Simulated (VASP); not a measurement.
# HfCo (Pm-3m) in VASP: settings compared

One crystal, HfCo, is run at these levels: PBEsol, BLYP, LDA; tasks: single point.

All numbers are computed with VASP 6.6.1; they aren't measurements. Logs are shortened: lines on timing, memory, paths and dates and some standing lists are left out, and cuts for length are marked.

## (1) The structure

It takes space group Pm-3m (No. 221, cubic). The conventional cell has a = 3.164 Å, b = 3.164 Å, c = 3.164 Å, α = 90.00°, β = 90.00°, γ = 90.00°. Hf (site symmetry m-3m) has 8 Co at 2.74 Å as nearest neighbours. Co (site symmetry m-3m) has 8 Hf at 2.74 Å as nearest neighbours.

## (2) Single point, PBEsol, collinear spin, typed start

The input, INCAR:

```
SYSTEM = HfCo
PREC = Accurate
ENCUT = 520
EDIFF = 1E-7
ISMEAR = -1
SIGMA = 0.3
LREAL = .False.
LASPH = .True.
NELM = 150
ALGO = Normal
ISIF = 2
LWAVE = .False.
LCHARG = .True.
ISPIN = 2
MAGMOM = 0 2.5
LORBIT = 11
LMAXMIX = 4
GGA = PS
LELF = .True.
LVHAR = .True.
NBANDS = 20
```

The input, KPOINTS:

```
Automatic mesh
0
Gamma
  9 9 9
  0 0 0
```

The input, POSCAR:

```
HfCo
1.0
    3.1640000000      0.0000000000      0.0000000000
    0.0000000000      3.1640000000      0.0000000000
    0.0000000000      0.0000000000      3.1640000000
Hf Co
1 1
Direct
    0.5000000000      0.5000000000      0.5000000000
    0.0000000000      0.0000000000      0.0000000000
```

Potentials or basis: VASP PAW PBE potentials, release 64 (Hf_pv, Co).

Started as:

```
> cat potpaw_PBE.64/Hf_pv/POTCAR potpaw_PBE.64/Co/POTCAR > POTCAR
> mpirun -np 1 vasp_std > vasp.out
```

OUTCAR:

```text
SYSTEM = HfCo
   PREC = Accurate
   ENCUT = 520
   EDIFF = 1E-7
   ISMEAR = -1
   LREAL = .False.
   LASPH = .True.
   NELM = 150
   ISIF = 2
   ISPIN = 2
   LORBIT = 11
   GGA = PS

 ion  position               nearest neighbor table
   1  0.500  0.500  0.500-   2 2.74   2 2.74   2 2.74   2 2.74   2 2.74   2 2.74   2 2.74   2 2.74

   2  0.000  0.000  0.000-   1 2.74   1 2.74   1 2.74   1 2.74   1 2.74   1 2.74   1 2.74   1 2.74

  LATTYP: Found a simple cubic cell.
 ALAT       =     3.1640000000

  Lattice vectors:

 A1 = (   3.1640000000,   0.0000000000,   0.0000000000)
 A2 = (   0.0000000000,   3.1640000000,   0.0000000000)
 A3 = (   0.0000000000,   0.0000000000,   3.1640000000)

Analysis of symmetry for initial positions (statically):
=====================================================================
 Subroutine PRICEL returns:
 Original cell was already a primitive cell.

 Routine SETGRP: Setting up the symmetry group for a
 simple cubic supercell.

 Subroutine GETGRP returns: Found 48 space group operations
 (whereof 48 operations were pure point group operations)
 out of a pool of 48 trial point group operations.

The static configuration has the point symmetry O_h .

Analysis of symmetry for dynamics (positions and initial velocities):
=====================================================================
 Subroutine PRICEL returns:
 Original cell was already a primitive cell.

 Routine SETGRP: Setting up the symmetry group for a
 simple cubic supercell.

 Subroutine GETGRP returns: Found 48 space group operations
 (whereof 48 operations were pure point group operations)
 out of a pool of 48 trial point group operations.

The dynamic configuration has the point symmetry O_h .

Analysis of structural, dynamic, and magnetic symmetry:
=====================================================================
 Subroutine PRICEL returns:
 Original cell was already a primitive cell.

 Routine SETGRP: Setting up the symmetry group for a
 simple cubic supercell.

 Subroutine GETGRP returns: Found 48 space group operations
 (whereof 48 operations were pure point group operations)
 out of a pool of 48 trial point group operations.

The overall configuration has the point symmetry O_h .

 Subroutine INISYM returns: Found 48 space group operations
 (whereof 48 operations are pure point group operations),
 and found     1 'primitive' translations

----------------------------------------------------------------------------------------

                                     Primitive cell

  volume of cell :      31.6745

  direct lattice vectors                    reciprocal lattice vectors
     3.164000000  0.000000000  0.000000000     0.316055626  0.000000000  0.000000000
     0.000000000  3.164000000  0.000000000     0.000000000  0.316055626  0.000000000
     0.000000000  0.000000000  3.164000000     0.000000000  0.000000000  0.316055626

  length of vectors
     3.164000000  3.164000000  3.164000000     0.316055626  0.316055626  0.316055626

  position of ions in fractional coordinates (direct lattice)
     0.500000000  0.500000000  0.500000000
     0.000000000  0.000000000  0.000000000

  ion indices of the primitive-cell ions
   primitive index   ion index
                 1           1
                 2           2

----------------------------------------------------------------------------------------

 KPOINTS: Automatic mesh

Automatic generation of k-mesh.
 Grid dimensions read from file:
 generate k-points for:    9    9    9

 Generating k-lattice:

  Cartesian coordinates                     Fractional coordinates (reciprocal lattice)
     0.035117292  0.000000000  0.000000000     0.111111111  0.000000000  0.000000000
     0.000000000  0.035117292  0.000000000     0.000000000  0.111111111  0.000000000
     0.000000000  0.000000000  0.035117292     0.000000000  0.000000000  0.111111111

  Length of vectors
     0.035117292  0.035117292  0.035117292

  Shift w.r.t. Gamma in fractional coordinates (k-lattice)
     0.000000000  0.000000000  0.000000000

 Subroutine IBZKPT returns following result:
 ===========================================

 Found     35 irreducible k-points:

 Following reciprocal coordinates:
            Coordinates               Weight
  0.000000  0.000000  0.000000      1.000000
  0.111111  0.000000  0.000000      6.000000
  0.222222  0.000000  0.000000      6.000000
  0.333333  0.000000  0.000000      6.000000
  0.444444  0.000000  0.000000      6.000000
  0.111111  0.111111  0.000000     12.000000
[... 16 lines left out ...]
  0.333333  0.333333  0.111111     24.000000
  0.444444  0.333333  0.111111     48.000000
 [... further k-points ...]
   k-points           NKPTS =     35   k-points in BZ     NKDIM =     35   number of bands    NBANDS=     20
   number of dos      NEDOS =    301   number of ions     NIONS =      2
   total plane-waves  NPLWV =  13824
   dimension x,y,z NGX =    24 NGY =   24 NGZ =   24
   dimension x,y,z NGXF=    48 NGYF=   48 NGZF=   48
   ions per type =               1   1
   NGX,Y,Z   is equivalent  to a cutoff of  12.61, 12.61, 12.61 a.u.
   NGXF,Y,Z  is equivalent  to a cutoff of  25.22, 25.22, 25.22 a.u.
 SYSTEM =  HfCo
   PREC   = accura    normal or accurate (medium, high low for compatibility)
   ISTART =      0    job   : 0-new  1-cont  2-samecut
   ICHARG =      2    charge: 1-file 2-atom 10-const
   ISPIN  =      2    spin polarized calculation?
   LNONCOLLINEAR =      F non collinear calculations
   LSORBIT =      F    spin-orbit coupling
   LASPH  =      T    aspherical Exc in radial PAW
   ENCUT  =  520.0 eV  38.22 Ry    6.18 a.u.   5.88  5.88  5.88*2*pi/ulx,y,z
   NELM   =    150;   NELMIN=  2; NELMDL= -5     # of ELM steps
   EDIFF  = 0.1E-06   stopping-criterion for ELM
   LREAL  =      F    real-space projection
   EDIFFG = 0.1E-05   stopping-criterion for IOM
   NSW    =      0    number of steps for IOM
   IBRION =     -1    ionic relax: 0-MD 1-quasi-New 2-CG
   NFREE  =      0    steps in history (QN), initial steepest desc. (CG)
   ISIF   =      2    stress and relaxation
   ISYM   =      2    0-nonsym 1-usesym 2-fastsym
   POTIM  = 0.5000    time-step for ionic-motion
   TEBEG  =    0.0;   TEEND  =   0.0 temperature during run
   PSTRESS=    0.0 pullay stress
   NELECT =      19.0000    total number of electrons
   NUPDOWN=      -1.0000    fix difference up-down
   EMIN   =  10.00;   EMAX   =-10.00  energy-range for DOS
   EFERMI =   0.00;   METHOD = LEGACY
   ISMEAR =    -1;   SIGMA  =   0.30  broadening in eV -4-tet -1-fermi 0-gaus
   EFERMI_NEDOS =   21; number of points for ismear=-14 and -15
   IALGO  =     38    algorithm
   IMIX   =      4    mixing-type and parameters
     AMIX     =   0.40;   BMIX     =  1.00
     AMIX_MAG =   1.60;   BMIX_MAG =  1.00
  volume/ion in A,a.u.               =      15.84       106.87
  Fermi-wavevector in a.u.,A,eV,Ry     =   1.380669  2.609086 25.936061  1.906247
  Thomas-Fermi vector in A             =   2.505525
   LORBIT       =     11    0 simple, 1 ext, 2 COOP (PROOUT), +10 PAW based schemes
   GGA     = PS    functional components
   LHFCALC =     F    Hartree Fock is set to
   AEXX    =    0.0000 exact exchange contribution
   IVDW    =     0    specifies the selected vdW correction
   LEPSILON=     F    determine dielectric tensor
   LRPA    =     F    only Hartree local field effects (RPA)
 spin polarized calculation
  energy-cutoff  :      520.00
  volume of cell :       31.67
 maximum number of plane-waves:       870
 NGX is ok and might be reduce to    24
   NGX = 11   NGY = 11   NGZ = 11

 number of electron      18.9999986 magnetization       0.4164473

 number of electron      18.9999991 magnetization      -0.0002237

 Free energy of the ion-electron system (eV)
  ---------------------------------------------------
  ext. energy  EPLUGINS =         0.00000000
  ---------------------------------------------------
  free energy    TOTEN  =       -19.30448855 eV

  energy without entropy =      -18.70003419  energy(sigma->0) =      -19.00226137

 E-fermi :   6.8570     XC(G=0): -12.3769

 val. band max:        6.8258980307   @ k =   0.4444   0.1111   0.0000
 cond. band min:       6.8653374367   @ k =   0.4444   0.0000   0.0000
 fundamental gap:      0.0394394061
 Fermi energy:         6.8569863829

 spin component 1

 k-point     1 :       0.0000    0.0000    0.0000
  band No.  band energies     occupation
      1     -23.4129      1.00000
      2     -23.4129      1.00000
      3     -23.4129      1.00000
      4      -1.2040      1.00000
      5       3.2470      0.99999
      6       3.2470      0.99999
[... 12 lines left out ...]
     19      22.4967      0.00000
     20      23.9556      0.00000
[... 507 lines left out ...]
 k-point    24 :       0.4444    0.3333    0.1111
  band No.  band energies     occupation
      1     -23.8085      1.00000
      2     -23.7009      1.00000
      3     -23.3972      1.00000
      4       2.7456      1.00000
      5       3.3530      0.99999
      6       4.8126      0.99890
[... 12 lines left out ...]
     19      19.9723      0.00000
     20      21.7079      0.00000

 [... further k-points ...]

 spin component 2

 k-point     1 :       0.0000    0.0000    0.0000
  band No.  band energies     occupation
      1     -23.4129      1.00000
      2     -23.4129      1.00000
      3     -23.4129      1.00000
      4      -1.2040      1.00000
      5       3.2468      0.99999
      6       3.2468      0.99999
[... 12 lines left out ...]
     19      22.4966      0.00000
     20      23.9556      0.00000
[... 507 lines left out ...]
 k-point    24 :       0.4444    0.3333    0.1111
  band No.  band energies     occupation
      1     -23.8084      1.00000
      2     -23.7009      1.00000
      3     -23.3972      1.00000
      4       2.7455      1.00000
      5       3.3529      0.99999
      6       4.8124      0.99890
[... 12 lines left out ...]
     19      19.9723      0.00000
     20      21.7079      0.00000

 [... further k-points ...]
[... 5 lines left out ...]
  --------------------------------------------------------------------------------------
  -------------------------------------------------------------------------------------
  Total       -1.5541174     -1.5541174     -1.5541174     -0.0000000     -0.0000000      0.0000000
  in kB      -78.6112983    -78.6112983    -78.6112983     -0.0000000     -0.0000000      0.0000000
  external PRESSURE =     -78.6112983 kB  Pullay stress =       0.0000000 kB

 VOLUME and BASIS-vectors are now :
 -----------------------------------------------------------------------------
  energy-cutoff  :      520.00
  volume of cell :       31.67
      direct lattice vectors                 reciprocal lattice vectors
     3.164000000  0.000000000  0.000000000     0.316055626  0.000000000  0.000000000
     0.000000000  3.164000000  0.000000000     0.000000000  0.316055626  0.000000000
     0.000000000  0.000000000  3.164000000     0.000000000  0.000000000  0.316055626

 POSITION                                       TOTAL-FORCE (eV/Angst)
 -----------------------------------------------------------------------------------
      1.58200      1.58200      1.58200         0.000000      0.000000      0.000000
      0.00000      0.00000      0.00000         0.000000      0.000000      0.000000
 -----------------------------------------------------------------------------------
    total drift:                                0.000000      0.000000     -0.000000

  FREE ENERGIE OF THE ION-ELECTRON SYSTEM (eV)
  ---------------------------------------------------
  free  energy   TOTEN  =       -19.3044885452 eV

  energy  without entropy=      -18.7000341947  energy(sigma->0) =      -19.00226137

 total charge

# of ion       s       p       d       tot
------------------------------------------
    1        0.394   6.492   1.557   8.443
    2        0.505   0.406   7.356   8.267
--------------------------------------------------
tot          0.899   6.898   8.913  16.710

 magnetization (x)

# of ion       s       p       d       tot
------------------------------------------
    1        0.000   0.000   0.000   0.000
    2       -0.000   0.000  -0.000  -0.000
--------------------------------------------------
tot         -0.000   0.000  -0.000  -0.000
```

It took 35 s on 1 thread of Intel Xeon Platinum 8488C (Sapphire Rapids), shared host; peak memory 0.17 GiB.

What came out:

```yaml
Free_energy: -19.3045 eV
Pressure: -7.9 GPa
Band_gap_on_the_k_mesh: none (metal or under the smearing width)
Net_moment: 0.00 μB per cell
Valence_electrons_inside_the_program's_atomic_spheres: Hf 8.44; Co 8.27
```

Levels at points of the mesh, in eV from the Fermi level:
Spin up:
| k point | band 7 | band 8 | band 9 | band 10 | band 11 | band 12 |
| --- | --- | --- | --- | --- | --- | --- |
| (0.00, 0.00, 0.00) | -1.29 | -1.29 | -1.29 | 1.18 | 1.18 | 5.36 |
Spin down:
```
           k point  band 6  band 7  band 8  band 9  band 10  band 11  band 12  band 13
(0.00, 0.00, 0.00)   -3.61   -1.29   -1.29   -1.29     1.17     1.17     5.36     5.36
```

Caveat: the starting moments collapsed, and a magnetic state may lie lower; the PAW data sets were made with another functional, which shifts forces and pressure a little. The run has no spin-orbit coupling, so splittings on Hf are missing.

## (3) Single point, BLYP, collinear spin, typed start

The input, INCAR:

```
SYSTEM = HfCo
PREC     = Accurate       ! precision mode
ENCUT    = 520            ! plane-wave cutoff, eV
EDIFF    = 1E-6           ! SCF threshold, eV
ISMEAR   = -1             ! smearing method
SIGMA    = 0.3            ! smearing width, eV
LREAL    = .False.        ! projectors in reciprocal space
LASPH    = .True.         ! aspherical terms in the spheres
NELM     = 150            ! most SCF steps
ALGO     = Normal         ! electronic algorithm
ISIF     = 2              ! what is computed and relaxed
LWAVE    = .False.        ! write WAVECAR
LCHARG   = .True.         ! write CHGCAR
ISPIN    = 2              ! spin polarisation
MAGMOM   = 0 2.5          ! initial moments
LORBIT   = 11             ! projections on sites
LMAXMIX  = 4              ! l up to which the mixer works
GGA      = B5             ! functional
ALDAX    = 1.0          
AGGAX    = 1.0          
AGGAC    = 1.0          
ALDAC    = 0.0          
LELF     = .True.         ! ELF
LVHAR    = .True.       
NBANDS   = 20             ! bands
```

KPOINTS is that of step 2.

POSCAR is that of step 2.

Potentials or basis: VASP PAW PBE potentials, release 64 (Hf_pv, Co).

Started as:

```
> cat potpaw_PBE.64/Hf_pv/POTCAR potpaw_PBE.64/Co/POTCAR > POTCAR
> mpirun -np 1 vasp_std > vasp.out
```

It took 44 s on 1 thread of Intel Xeon Platinum 8488C (Sapphire Rapids), shared host; peak memory 0.17 GiB.

It converged, with:

| Property | Result |
| --- | --- |
| Free energy | -15.8124 eV |
| Pressure | 4.4 GPa |
| Band gap on the k mesh | none (metal or under the smearing width) |
| Net moment | 0.00 μB per cell |
| Valence electrons inside the program's atomic spheres | Hf 8.47; Co 8.32 |

Levels at points of the mesh, in eV from the Fermi level:
Spin up:
```tsv
k point	band 6	band 7	band 8	band 9	band 10	band 11	band 12	band 13
(0.00, 0.00, 0.00)	-3.59	-1.36	-1.36	-1.36	1.14	1.14	5.17	5.17
```
Spin down:
| k point | band 6 | band 7 | band 8 | band 9 | band 10 | band 11 | band 12 | band 13 |
| --- | --- | --- | --- | --- | --- | --- | --- | --- |
| (0.00, 0.00, 0.00) | -3.59 | -1.36 | -1.36 | -1.36 | 1.14 | 1.14 | 5.17 | 5.17 |

Caveat: the starting moments collapsed, and a magnetic state may lie lower; the PAW data sets were made with another functional, which shifts forces and pressure a little.

## (4) Single point, LDA, collinear spin, typed start

The input, INCAR:

```
SYSTEM = HfCo
PREC = Accurate
ENCUT = 520
EDIFF = 1E-7
ISMEAR = -1
SIGMA = 0.3
LREAL = .FALSE.
LASPH = .TRUE.
NELM = 150
ALGO = Normal
ISIF = 2
LWAVE = .FALSE.
LCHARG = .FALSE.
ISPIN = 2
MAGMOM = 0 2.5
LORBIT = 11
LMAXMIX = 4
NBANDS = 20
```

The input, KPOINTS:

```
Automatic mesh
0
G
  9 9 9
  0 0 0
```

POSCAR is that of step 3.

Potentials or basis: VASP PAW LDA potentials, release 64 (Hf_pv, Co).

Started as:

```
> cat potpaw_LDA.64/Hf_pv/POTCAR potpaw_LDA.64/Co/POTCAR > POTCAR
> mpirun -np 1 vasp_std > vasp.out
```

Wall time 24 s (1 thread of Intel Xeon Platinum 8488C (Sapphire Rapids), shared host); peak memory 0.15 GiB.

It converged, with:

* Free energy: -19.9061 eV
* Pressure: -12.7 GPa
* Band gap on the k mesh: none (metal or under the smearing width)
* Net moment: 0.00 μB per cell
* Valence electrons inside the program's atomic spheres: Hf 8.46; Co 8.29

Levels at points of the mesh, in eV from the Fermi level:
Spin up:
```tsv
k point	band 5	band 6	band 7	band 8	band 9	band 10	band 11	band 12	band 13	band 14
(0.00, 0.00, 0.00)	-3.61	-3.61	-1.29	-1.29	-1.29	1.15	1.15	5.30	5.30	5.30
```
Spin down:
| k point | band 6 | band 7 | band 8 | band 9 | band 10 | band 11 | band 12 | band 13 |
| --- | --- | --- | --- | --- | --- | --- | --- | --- |
| (0.00, 0.00, 0.00) | -3.61 | -1.29 | -1.29 | -1.29 | 1.15 | 1.15 | 5.30 | 5.30 |

Caveat: the starting moments collapsed, and a magnetic state may lie lower. Spin-orbit coupling is left out, which matters for the levels of Hf.
